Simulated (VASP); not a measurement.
# WCl6: single point with PBE

Crystal: WCl6.

```
W Cl
1.0
     3.33584    1.92595    6.07135
    -3.33584    1.92595    6.07135
     0.00000   -3.85190    6.07135
W Cl
1 6
Cartesian
  0.0000 0.0000 0.0000
  0.9223 -2.2117 7.4019
  1.4542 1.9046 7.4019
  -2.3765 0.3071 7.4019
  -0.9223 2.2117 10.8121
  -1.4542 -1.9046 10.8121
  2.3765 -0.3071 10.8121
```

```yaml
Program: VASP 6.6.1
Task: single point
Functional: PBE
Potentials_or_basis: VASP PAW PBE potentials, release 64 (W_sv, Cl)
Cutoff: 520 eV
k_mesh: 5 × 5 × 5
Occupations: fermi-dirac, width 0.05 eV
Spin: no spin polarisation
Further_INCAR_settings: ALGO = Fast; EDIFF = 1e-06
```

```yaml
Pressure: 0.1 GPa
Largest_force: 0.015 eV/Å
Band_gap_on_the_k_mesh: 1.84 eV, indirect (least direct gap 1.93 eV)
```

Forces in eV/Å, atoms in the order of the input:
```
W    0.000  0.000  0.000
Cl   0.002  0.010  0.011
Cl  -0.009 -0.003  0.011
Cl   0.007 -0.007  0.011
Cl  -0.002 -0.010 -0.011
Cl   0.009  0.003 -0.011
Cl  -0.007  0.007 -0.011
```

Levels at points of the mesh, in eV from the valence-band top:
```csv
k point,band 26,band 27,band 28,band 29,band 30,band 31
"(0.00, 0.00, 0.00)",-0.32,-0.14,-0.14,1.84,2.05,2.05
```

Wall time 8.3 min on 1 thread of AMD EPYC 7R13 Processor (Zen 3), on a shared host, peak memory 0.44 GiB.

Caveat: spin-orbit coupling is left out, which moves the levels of the heavy elements; an odd mesh through Γ misses points on the zone boundary, where band edges often lie.
